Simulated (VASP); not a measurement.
Input of a VASP 6.6.1 run:

File INCAR:

```
SYSTEM = CdS
PREC     = Accurate       ! precision mode
ENCUT    = 520            ! plane-wave cutoff, eV
EDIFF    = 1E-7           ! SCF threshold, eV
ISMEAR   = -1             ! smearing method
SIGMA    = 0.05           ! smearing width, eV
LREAL    = .FALSE.        ! projectors in reciprocal space
LASPH    = .TRUE.         ! aspherical terms in the spheres
NELM     = 80             ! most SCF steps
ALGO     = Normal         ! electronic algorithm
ISIF     = 2              ! what is computed and relaxed
LWAVE    = .FALSE.        ! write WAVECAR
LCHARG   = .TRUE.         ! write CHGCAR
GGA      = PS             ! functional
IVDW     = 13             ! dispersion correction
LELF     = .TRUE.         ! ELF
LVHAR    = .TRUE.       
NBANDS   = 26             ! bands
```

Contents of KPOINTS:

```
Automatic mesh
0
G
  7 7 4
  0 0 0
```

The input POSCAR:

```
CdS
1.0
    4.0967001922      0.0000000000      0.0000000000
   -2.0483500961      3.5478464381      0.0000000000
    0.0000000000      0.0000000000      6.6713255970
Cd S
2 2
Direct
    0.6666666667      0.3333333333      0.4994586398
    0.3333333333      0.6666666667     -0.0005413602
    0.6666666667      0.3333333333      0.8755413602
    0.3333333333      0.6666666667      0.3755413602
```

Potentials or basis: VASP PAW PBE potentials, release 64 (Cd, S).

Command:

```console
$ cat potpaw_PBE.64/Cd/POTCAR potpaw_PBE.64/S/POTCAR > POTCAR
$ mpirun -np 1 vasp_std > vasp.out
```

Task: Predict the band gap on the k mesh.

Result: 1.14 eV.

Task: What does it give for the largest force?

Result: 0.006 eV/Å.

Task: What does it give for the dispersion energy per atom?

Result: -0.189 eV.

Forces in eV/Å, atoms in the order of the input:
```
Cd   0.000  0.000 -0.006
Cd   0.000  0.000 -0.006
S    0.000  0.000  0.006
S    0.000  0.000  0.006
```

Caveat: the PAW data sets were made with another functional, which shifts forces and pressure a little.

**Measured values to compare with.**

“Isotope dependence of band-gap energy”, 2008, arxiv:0807.2152 quotes, for a bulk crystal of CdS: band gap 2.5809 ± 0.0002 eV.

Measured gap of CdS: 2.5809 eV (quoted in “Isotope dependence of band-gap energy”, 2008, arxiv:0807.2152). This calculation gives 1.14 eV (-1.44 eV). So large a miss can be the level of theory's own, or it may mean another phase, state or a wrong row. Spin-orbit coupling on Cd is left out. The value is that of PBEsol+D4, without temperature or zero-point motion. Semilocal functionals fall short of measured gaps as a rule.

Timing: the PBEsol+D4 single point behind this (4 atoms in its input) needed 96 s of wall time on one MPI rank of AMD EPYC 7R13. The host was shared with other jobs.
